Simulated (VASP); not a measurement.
# Au: convergence, RPA pressure from two volumes

Au, Fm-3m (no. 225), 1 atom in the cell. PBE, RPA total energies; PAW potentials Au_GW (PBE set). VASP 6.6.1.

Wanted: pressure from correlation alone within 0.3 GPa.

Long-wave limit: left out; k mesh of the exchange step: 8 × 8 × 8; Volumes (share of the given one): 0.97, 1.03.

## k mesh of the correlation step

| k mesh of the correlation step | Pressure from correlation alone (GPa) | Time (s) |
|---|---|---|
| 2x2x2 | -23.44 | 80 |
| 3x3x3 | -5.58 | 77 |
| 4x4x4 | -19.77 | 94 |
| 6x6x6 | -17.84 | 173 |
| 8x8x8 (reference) | -17.10 | 421 |

## Question

The rows run from the loosest to the tightest. For each series: choose the loosest value from which every tighter one stays within the tolerance.

## Answer

- k mesh of the correlation step: 8x8x8, the tightest run, since the next looser one is off by more than the tolerance (convergence isn't shown beyond it)

## The input

INCAR.step1:
```
  ALGO = Normal
  EDIFF = 1E-8
  ENCUT = 250
  GGA = PE
  ISMEAR = 0
  KPAR = 4
  LASPH = True
  LCHARG = False
  LREAL = False
  LWAVE = True
  PREC = Accurate
  SIGMA = 0.1
```

INCAR.step2, as INCAR.step1 but for:
```
- ALGO = Normal
- LWAVE = True
+ AEXX = 1.0
+ AGGAC = 0.0
+ ALDAC = 0.0
+ ALGO = Eigenval
+ LHFCALC = True
+ LWAVE = False
+ NELM = 1
+ PRECFOCK = Fast
```

INCAR.step3:
```
  ALGO = ACFDT
  EDIFF = 1E-8
  ENCUT = 250
  GGA = PE
  ISMEAR = 0
  LASPH = True
  LCHARG = False
  LREAL = False
  LWAVE = False
  NOMEGA = 16
  PREC = Accurate
  PRECFOCK = Fast
  SIGMA = 0.1
```

KPOINTS.step1:
```
k-points
0
Gamma
  8 8 8
```

KPOINTS.step3:
```
Automatic mesh
0
Gamma
  8 8 8
  0 0 0
```

POSCAR.step1:
```
Au
1.0
    0.0000000000      2.0144430390      2.0144430390
    2.0144430390      0.0000000000      2.0144430390
    2.0144430390      2.0144430390      0.0000000000
Au
1
Direct
    0.0000000000      0.0000000000      0.0000000000
```

POSCAR.step4:
```
Au
1.0
    0.0000000000      2.0551498253      2.0551498253
    2.0551498253      0.0000000000      2.0551498253
    2.0551498253      2.0551498253      0.0000000000
Au
1
Direct
    0.0000000000      0.0000000000      0.0000000000
```

Commands (each step's output is kept before the next begins):
```
cat potpaw_PBE.64/Au_GW/POTCAR > POTCAR
cp INCAR.step1 INCAR
cp KPOINTS.step1 KPOINTS
cp POSCAR.step1 POSCAR
mpirun -np 4 vasp_std > vasp.out
cp INCAR.step2 INCAR
mpirun -np 4 vasp_std > vasp.out
rm WAVECAR CHG
cp INCAR.step3 INCAR
cp KPOINTS.step3 KPOINTS
mpirun -np 4 vasp_std > vasp.out
rm WAVECAR CHG
cp INCAR.step1 INCAR
cp KPOINTS.step1 KPOINTS
cp POSCAR.step4 POSCAR
mpirun -np 4 vasp_std > vasp.out
cp INCAR.step2 INCAR
mpirun -np 4 vasp_std > vasp.out
rm WAVECAR CHG
cp INCAR.step3 INCAR
cp KPOINTS.step3 KPOINTS
mpirun -np 4 vasp_std > vasp.out
```

The chosen input took VASP 6.6.1 421 s on 4 cores (AMD EPYC 9R45 (Zen 5)), a shared host.
